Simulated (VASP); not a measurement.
# Sb2Au (Fm-3m) in VASP: a series of runs

The runs below take Sb2Au through relaxation of the atoms, with r2SCAN.

Program: VASP 6.6.1. These are calculated values, not measurements. Logs are shortened: lines on timing, memory, paths and dates and some standing lists are left out, and cuts for length are marked.

## Step 1: The cell of the first run

It takes space group Fm-3m (No. 225, cubic). Conventional cell: a = 6.745 Å, b = 6.745 Å, c = 6.745 Å, α = 90.00°, β = 90.00°, γ = 90.00°. Within 3.8 Å of Sb (site symmetry -43m) lie 4 Au at 2.92 Å and 6 Sb at 3.37 Å. Au (site symmetry m-3m) has 8 Sb at 2.92 Å within 3.8 Å.

## Step 2: Relaxation of the atoms, r2SCAN

POSCAR reads:

```
Sb2Au
1.0
    0.0000000000      3.3726061100      3.3726061100
    3.3726061100      0.0000000000      3.3726061100
    3.3726061100      3.3726061100      0.0000000000
Sb Au
2 1
Direct
    0.2500000000      0.2500000000      0.2500000000
    0.7500000000      0.7500000000      0.7500000000
    0.0000000000      0.0000000000      0.0000000000
```

INCAR.step1 reads:

```
SYSTEM = Sb2Au
PREC     = Accurate       ! precision mode
ENCUT    = 520            ! plane-wave cutoff, eV
ISMEAR   = -1             ! smearing method
SIGMA    = 0.1            ! smearing width, eV
LREAL    = .False.        ! projectors in reciprocal space
LASPH    = .True.         ! aspherical terms in the spheres
NELM     = 80             ! most SCF steps
GGA      = PE             ! functional
ALGO     = Normal         ! electronic algorithm
EDIFF    = 1E-4           ! SCF threshold, eV
LWAVE    = .True.         ! write WAVECAR
LCHARG   = .False.        ! write CHGCAR
```

INCAR.step2 reads:

```
SYSTEM = Sb2Au
PREC     = Accurate       ! precision mode
ENCUT    = 520            ! plane-wave cutoff, eV
EDIFF    = 1E-6           ! SCF threshold, eV
ISMEAR   = -1             ! smearing method
SIGMA    = 0.1            ! smearing width, eV
LREAL    = .False.        ! projectors in reciprocal space
LASPH    = .True.         ! aspherical terms in the spheres
NELM     = 80             ! most SCF steps
ALGO     = Normal         ! electronic algorithm
ISIF     = 2              ! what is computed and relaxed
LWAVE    = .False.        ! write WAVECAR
LCHARG   = .False.        ! write CHGCAR
METAGGA  = R2SCAN         ! meta-GGA
LMIXTAU  = .True.       
IBRION   = 2              ! ionic algorithm
NSW      = 50             ! ionic steps
EDIFFG   = -0.01          ! ionic threshold
ISTART   = 1
```

KPOINTS reads:

```
Automatic mesh
0
Gamma
  9 9 9
  0 0 0
```

Potentials or basis: VASP PAW PBE potentials, release 64 (Sb, Au).

Launch:

```console
cat potpaw_PBE.64/Sb/POTCAR potpaw_PBE.64/Au/POTCAR > POTCAR
cp INCAR.step1 INCAR
mpirun -np 1 vasp_std > vasp.out
cp INCAR.step2 INCAR
mpirun -np 1 vasp_std > vasp.out
```

OUTCAR:

```text
SYSTEM = Sb2Au
   PREC = Accurate
   ENCUT = 520
   EDIFF = 1E-6
   ISMEAR = -1
   LREAL = .False.
   LASPH = .True.
   NELM = 80
   ISIF = 2
   METAGGA = R2SCAN
   IBRION = 2
   NSW = 50
   EDIFFG = -0.01
   ISTART = 1

 ion  position               nearest neighbor table
   1  0.250  0.250  0.250-   3 2.92   3 2.92   3 2.92   3 2.92   2 3.37   2 3.37   2 3.37   2 3.37
                             2 3.37   2 3.37
   2  0.750  0.750  0.750-   3 2.92   3 2.92   3 2.92   3 2.92   1 3.37   1 3.37   1 3.37   1 3.37
                             1 3.37   1 3.37
   3  0.000  0.000  0.000-   1 2.92   2 2.92   2 2.92   2 2.92   2 2.92   1 2.92   1 2.92   1 2.92

  LATTYP: Found a face centered cubic cell.
 ALAT       =     6.7452122200

  Lattice vectors:

 A1 = (   0.0000000000,   3.3726061100,   3.3726061100)
 A2 = (   3.3726061100,   0.0000000000,   3.3726061100)
 A3 = (   3.3726061100,   3.3726061100,   0.0000000000)

Analysis of symmetry for initial positions (statically):
=====================================================================
 Subroutine PRICEL returns:
 Original cell was already a primitive cell.

 Routine SETGRP: Setting up the symmetry group for a
 face centered cubic supercell.

 Subroutine GETGRP returns: Found 48 space group operations
 (whereof 48 operations were pure point group operations)
 out of a pool of 48 trial point group operations.

The static configuration has the point symmetry O_h .

Analysis of symmetry for dynamics (positions and initial velocities):
=====================================================================
 Subroutine PRICEL returns:
 Original cell was already a primitive cell.

 Routine SETGRP: Setting up the symmetry group for a
 face centered cubic supercell.

 Subroutine GETGRP returns: Found 48 space group operations
 (whereof 48 operations were pure point group operations)
 out of a pool of 48 trial point group operations.

The dynamic configuration has the point symmetry O_h .

 Subroutine INISYM returns: Found 48 space group operations
 (whereof 48 operations are pure point group operations),
 and found     1 'primitive' translations

----------------------------------------------------------------------------------------

                                     Primitive cell

  volume of cell :      76.7232

  direct lattice vectors                    reciprocal lattice vectors
     0.000000000  3.372606110  3.372606110    -0.148253304  0.148253304  0.148253304
     3.372606110  0.000000000  3.372606110     0.148253304 -0.148253304  0.148253304
     3.372606110  3.372606110  0.000000000     0.148253304  0.148253304 -0.148253304

  length of vectors
     4.769585301  4.769585301  4.769585301     0.256782255  0.256782255  0.256782255

  position of ions in fractional coordinates (direct lattice)
     0.250000000  0.250000000  0.250000000
     0.750000000  0.750000000  0.750000000
     0.000000000  0.000000000  0.000000000

  ion indices of the primitive-cell ions
   primitive index   ion index
                 1           1
                 2           2
                 3           3

----------------------------------------------------------------------------------------

 KPOINTS: Automatic mesh

Automatic generation of k-mesh.
 Grid dimensions read from file:
 generate k-points for:    9    9    9

 Generating k-lattice:

  Cartesian coordinates                     Fractional coordinates (reciprocal lattice)
    -0.016472589  0.016472589  0.016472589     0.111111111  0.000000000  0.000000000
     0.016472589 -0.016472589  0.016472589     0.000000000  0.111111111  0.000000000
     0.016472589  0.016472589 -0.016472589     0.000000000  0.000000000  0.111111111

  Length of vectors
     0.028531362  0.028531362  0.028531362

  Shift w.r.t. Gamma in fractional coordinates (k-lattice)
     0.000000000  0.000000000  0.000000000

 Subroutine IBZKPT returns following result:
 ===========================================

 Found     35 irreducible k-points:

 Following reciprocal coordinates:
            Coordinates               Weight
  0.000000  0.000000  0.000000      1.000000
  0.111111  0.000000  0.000000      8.000000
  0.222222  0.000000  0.000000      8.000000
  0.333333  0.000000  0.000000      8.000000
  0.444444  0.000000  0.000000      8.000000
  0.111111  0.111111  0.000000      6.000000
[... 16 lines left out ...]
 -0.333333  0.333333  0.000000     12.000000
  0.444444  0.444444  0.000000      6.000000
 [... further k-points ...]
   k-points           NKPTS =     35   k-points in BZ     NKDIM =     35   number of bands    NBANDS=     14
   number of dos      NEDOS =    301   number of ions     NIONS =      3
   total plane-waves  NPLWV =  46656
   dimension x,y,z NGX =    36 NGY =   36 NGZ =   36
   dimension x,y,z NGXF=    72 NGYF=   72 NGZF=   72
   ions per type =               2   1
   NGX,Y,Z   is equivalent  to a cutoff of  12.55, 12.55, 12.55 a.u.
   NGXF,Y,Z  is equivalent  to a cutoff of  25.10, 25.10, 25.10 a.u.
 SYSTEM =  Sb2Au
   PREC   = accura    normal or accurate (medium, high low for compatibility)
   ISTART =      1    job   : 0-new  1-cont  2-samecut
   ICHARG =      0    charge: 1-file 2-atom 10-const
   ISPIN  =      1    spin polarized calculation?
   LNONCOLLINEAR =      F non collinear calculations
   LSORBIT =      F    spin-orbit coupling
   LASPH  =      T    aspherical Exc in radial PAW
   ENCUT  =  520.0 eV  38.22 Ry    6.18 a.u.   8.87  8.87  8.87*2*pi/ulx,y,z
   NELM   =     80;   NELMIN=  2; NELMDL=  0     # of ELM steps
   EDIFF  = 0.1E-05   stopping-criterion for ELM
   LREAL  =      F    real-space projection
   EDIFFG = -.1E-01   stopping-criterion for IOM
   NSW    =     50    number of steps for IOM
   IBRION =      2    ionic relax: 0-MD 1-quasi-New 2-CG
   NFREE  =      1    steps in history (QN), initial steepest desc. (CG)
   ISIF   =      2    stress and relaxation
   ISYM   =      2    0-nonsym 1-usesym 2-fastsym
   POTIM  = 0.5000    time-step for ionic-motion
   TEBEG  =    0.0;   TEEND  =   0.0 temperature during run
   PSTRESS=    0.0 pullay stress
   NELECT =      21.0000    total number of electrons
   NUPDOWN=      -1.0000    fix difference up-down
   EMIN   =  10.00;   EMAX   =-10.00  energy-range for DOS
   EFERMI =   0.00;   METHOD = LEGACY
   ISMEAR =    -1;   SIGMA  =   0.10  broadening in eV -4-tet -1-fermi 0-gaus
   EFERMI_NEDOS =   21; number of points for ismear=-14 and -15
   IALGO  =     38    algorithm
   IMIX   =      4    mixing-type and parameters
     AMIX     =   0.40;   BMIX     =  1.00
     AMIX_MAG =   1.60;   BMIX_MAG =  1.00
  volume/ion in A,a.u.               =      25.57       172.58
  Fermi-wavevector in a.u.,A,eV,Ry     =   1.062932  2.008651 15.372206  1.129825
  Thomas-Fermi vector in A             =   2.198400
   LORBIT       =      0    0 simple, 1 ext, 2 COOP (PROOUT), +10 PAW based schemes
   METAGGA = R2SCAN    functional components
   LHFCALC =     F    Hartree Fock is set to
   AEXX    =    0.0000 exact exchange contribution
   IVDW    =     0    specifies the selected vdW correction
   LEPSILON=     F    determine dielectric tensor
   LRPA    =     F    only Hartree local field effects (RPA)
 conjugate gradient relaxation of ions
 non-spin polarized calculation
  energy-cutoff  :      520.00
  volume of cell :       76.72
 maximum number of plane-waves:      2085
   NGX = 17   NGY = 17   NGZ = 17

 number of electron      21.0000001 magnetization

 Free energy of the ion-electron system (eV)
  ---------------------------------------------------
  ext. energy  EPLUGINS =         0.00000000
  ---------------------------------------------------
  free energy    TOTEN  =      -101.53380142 eV

  energy without entropy =     -101.49313547  energy(sigma->0) =     -101.51346845

 E-fermi :   8.1440     XC(G=0): -10.9043

 val. band max:        8.1193679171   @ k =   0.1111   0.1111   0.0000
 cond. band min:       8.1752798301   @ k =   0.3333   0.1111   0.0000
 fundamental gap:      0.0559119130
 Fermi energy:         8.1439720405

 k-point     1 :       0.0000    0.0000    0.0000
  band No.  band energies     occupation
      1      -5.0695      2.00000
      2       1.1833      2.00000
      3       1.4698      2.00000
      4       1.4698      2.00000
      5       1.4698      2.00000
      6       2.7679      2.00000
      7       2.7679      2.00000
      8       7.8430      1.90606
      9       7.8430      1.90606
     10       7.8430      1.90606
     11       8.7606      0.00419
     12       8.7606      0.00419
     13       8.7606      0.00419
     14       9.8242      0.00000

 k-point     2 :       0.1111    0.0000    0.0000
  band No.  band energies     occupation
      1      -4.9451      2.00000
      2       0.3284      2.00000
      3       1.5184      2.00000
      4       1.5184      2.00000
      5       2.3502      2.00000
      6       2.7520      2.00000
      7       2.7520      2.00000
      8       6.6789      2.00000
      9       7.4972      1.99690
     10       7.4972      1.99690
     11       8.4573      0.08347
     12       8.7917      0.00307
     13       8.7917      0.00307
     14      10.5045      0.00000

 k-point     3 :       0.2222    0.0000    0.0000
  band No.  band energies     occupation
      1      -4.5803      2.00000
      2      -0.5812      2.00000
      3       1.6419      2.00000
      4       1.6419      2.00000
      5       2.7266      2.00000
      6       2.7266      2.00000
      7       3.1445      2.00000
      8       5.2890      2.00000
      9       6.8525      2.00000
     10       6.8525      2.00000
     11       7.9946      1.63323
     12       8.6802      0.00934
     13       8.6802      0.00934
     14      10.8546      0.00000
[... 324 lines left out ...]
 k-point    23 :      -0.3333    0.3333    0.0000
  band No.  band energies     occupation
      1      -2.5786      2.00000
      2      -2.2934      2.00000
      3       1.2395      2.00000
      4       1.9633      2.00000
      5       2.2614      2.00000
      6       2.5672      2.00000
      7       2.8650      2.00000
      8       3.1609      2.00000
      9       4.7287      2.00000
     10       6.0833      2.00000
     11       8.9534      0.00061
     12       9.8057      0.00000
     13      10.7136      0.00000
     14      11.8000      0.00000

 k-point    24 :       0.4444    0.4444    0.0000
  band No.  band energies     occupation
      1      -2.9127      2.00000
      2      -1.6151      2.00000
      3       0.6565      2.00000
      4       2.3717      2.00000
      5       2.3717      2.00000
      6       2.8815      2.00000
      7       2.9814      2.00000
      8       3.6635      2.00000
      9       3.6635      2.00000
     10       4.3722      2.00000
     11       8.7751      0.00363
     12      11.7680      0.00000
     13      11.7680      0.00000
     14      11.9063      0.00000

 [... further k-points ...]
[... 5 lines left out ...]
  --------------------------------------------------------------------------------------
  -------------------------------------------------------------------------------------
  Total        1.6353508      1.6353508      1.6353508     -0.0000000     -0.0000000     -0.0000000
  in kB       34.1503094     34.1503094     34.1503094     -0.0000000     -0.0000000     -0.0000000
  external PRESSURE =      34.1503094 kB  Pullay stress =       0.0000000 kB

 VOLUME and BASIS-vectors are now :
 -----------------------------------------------------------------------------
  energy-cutoff  :      520.00
  volume of cell :       76.72
      direct lattice vectors                 reciprocal lattice vectors
     0.000000000  3.372606110  3.372606110    -0.148253304  0.148253304  0.148253304
     3.372606110  0.000000000  3.372606110     0.148253304 -0.148253304  0.148253304
     3.372606110  3.372606110  0.000000000     0.148253304  0.148253304 -0.148253304

 POSITION                                       TOTAL-FORCE (eV/Angst)
 -----------------------------------------------------------------------------------
      1.68630      1.68630      1.68630         0.000000     -0.000000      0.000000
      5.05891      5.05891      5.05891        -0.000000      0.000000      0.000000
      0.00000      0.00000      0.00000         0.000000      0.000000     -0.000000
 -----------------------------------------------------------------------------------
    total drift:                               -0.000000      0.000000      0.000000

  FREE ENERGIE OF THE ION-ELECTRON SYSTEM (eV)
  ---------------------------------------------------
  free  energy   TOTEN  =      -101.5338014235 eV

  energy  without entropy=     -101.4931354665  energy(sigma->0) =     -101.51346845

 reached required accuracy - stopping structural energy minimisation
```

Run time: 1.8 min. Hardware: 1 thread of Intel Xeon Platinum 8259CL at 2.50GHz (Skylake/Cascade Lake), shared host; peak memory 0.23 GiB.

What came out:

```yaml
Free_energy: -101.5338 eV
Pressure_after_relaxing: 3.4 GPa
Band_gap_on_the_k_mesh: zero (an odd number of electrons rules out a gap without spin polarisation)
```

Final structure:
```yaml
crystal:
  lattice:
    - [0.00000, 3.37261, 3.37261]
    - [3.37261, 0.00000, 3.37261]
    - [3.37261, 3.37261, 0.00000]
  atoms:
    - { symbol: Sb, position: [0.25000, 0.25000, 0.25000] }
    - { symbol: Sb, position: [0.75000, 0.75000, 0.75000] }
    - { symbol: Au, position: [0.00000, 0.00000, 0.00000] }
```

Levels at points of the mesh, in eV from the Fermi level:
| k point | band 6 | band 7 | band 8 | band 9 | band 10 | band 11 | band 12 | band 13 | band 14 |
| --- | --- | --- | --- | --- | --- | --- | --- | --- | --- |
| (0.00, 0.00, 0.00) | -5.38 | -5.38 | -0.30 | -0.30 | -0.30 | 0.62 | 0.62 | 0.62 | 1.68 |

Caveat: the relaxation stopped at its first step, so nothing moved; the PAW data sets were made with another functional, which shifts forces and pressure a little; spin-orbit coupling is left out, which moves the levels of the heavy elements; an odd number of electrons without spin polarisation forces a metal; a magnetic or distorted state may lie lower.

## Step 3: Relaxation of the atoms, r2SCAN

This run uses another cell than the first one, of 25.04 Å³/atom.

POSCAR reads:

```
Sb2Au
1.0
    0.0000000000      3.3490206800      3.3490206800
    3.3490206800      0.0000000000      3.3490206800
    3.3490206800      3.3490206800      0.0000000000
Sb Au
2 1
Direct
    0.2500000000      0.2500000000      0.2500000000
    0.7500000000      0.7500000000      0.7500000000
    0.0000000000      0.0000000000      0.0000000000
```

INCAR.step1 reads:

```
PREC     = Accurate       # precision mode
ENCUT    = 520            # plane-wave cutoff, eV
ISMEAR   = -1             # smearing method
SIGMA    = 0.1            # smearing width, eV
LREAL    = F              # projectors in reciprocal space
LASPH    = T              # aspherical terms in the spheres
NELM     = 60             # most SCF steps
GGA      = PE             # functional
ALGO     = Normal         # electronic algorithm
EDIFF    = 1E-4           # SCF threshold, eV
LWAVE    = T              # write WAVECAR
LCHARG   = F              # write CHGCAR
```

INCAR.step2 reads:

```
PREC     = Accurate       # precision mode
ENCUT    = 520            # plane-wave cutoff, eV
EDIFF    = 1E-6           # SCF threshold, eV
ISMEAR   = -1             # smearing method
SIGMA    = 0.1            # smearing width, eV
LREAL    = F              # projectors in reciprocal space
LASPH    = T              # aspherical terms in the spheres
NELM     = 60             # most SCF steps
ALGO     = Normal         # electronic algorithm
ISIF     = 2              # what is computed and relaxed
LWAVE    = F              # write WAVECAR
LCHARG   = F              # write CHGCAR
METAGGA  = R2SCAN         # meta-GGA
LMIXTAU  = T            
IBRION   = 2              # ionic algorithm
NSW      = 50             # ionic steps
EDIFFG   = -0.01          # ionic threshold
ISTART   = 1
```

KPOINTS reads:

```
Automatic mesh
0
Gamma
  9 9 9
```

Potentials or basis: VASP PAW PBE potentials, release 64 (Sb, Au).

Launch:

```console
cat potpaw_PBE.64/Sb/POTCAR potpaw_PBE.64/Au/POTCAR > POTCAR
cp INCAR.step1 INCAR
mpirun -np 1 vasp_std > vasp.out
cp INCAR.step2 INCAR
mpirun -np 1 vasp_std > vasp.out
```

Run time: 1.8 min. Hardware: 1 thread of Intel Xeon Platinum 8259CL at 2.50GHz (Skylake/Cascade Lake), shared host; peak memory 0.23 GiB.

Results (log left out):

```yaml
Free_energy: -101.4892 eV
Pressure_after_relaxing: 5.5 GPa
Band_gap_on_the_k_mesh: zero (an odd number of electrons rules out a gap without spin polarisation)
```

Final structure:
```cif
data_structure
_symmetry_space_group_name_H-M 'P 1'
_symmetry_Int_Tables_number 1
_cell_length_a 4.7362
_cell_length_b 4.7362
_cell_length_c 4.7362
_cell_angle_alpha 60.000
_cell_angle_beta 60.000
_cell_angle_gamma 60.000
_cell_volume 75.12
loop_
_atom_site_label
_atom_site_type_symbol
_atom_site_fract_x
_atom_site_fract_y
_atom_site_fract_z
_atom_site_occupancy
Sb1 Sb 0.25000 0.25000 0.25000 1
Sb2 Sb 0.75000 0.75000 0.75000 1
Au1 Au 0.00000 0.00000 0.00000 1
```

Levels at points of the mesh, in eV from the Fermi level:
| k point | band 6 | band 7 | band 8 | band 9 | band 10 | band 11 | band 12 | band 13 | band 14 |
| --- | --- | --- | --- | --- | --- | --- | --- | --- | --- |
| (0.00, 0.00, 0.00) | -5.51 | -5.51 | -0.31 | -0.31 | -0.31 | 0.59 | 0.59 | 0.59 | 1.77 |

Caveat: the relaxation stopped at its first step, so nothing moved; the PAW data sets were made with another functional, which shifts forces and pressure a little; spin-orbit coupling is left out, which moves the levels of the heavy elements; an odd number of electrons without spin polarisation forces a metal; a magnetic or distorted state may lie lower.

The gap in the log of VASP goes by the Fermi energy; the results here count the filled bands.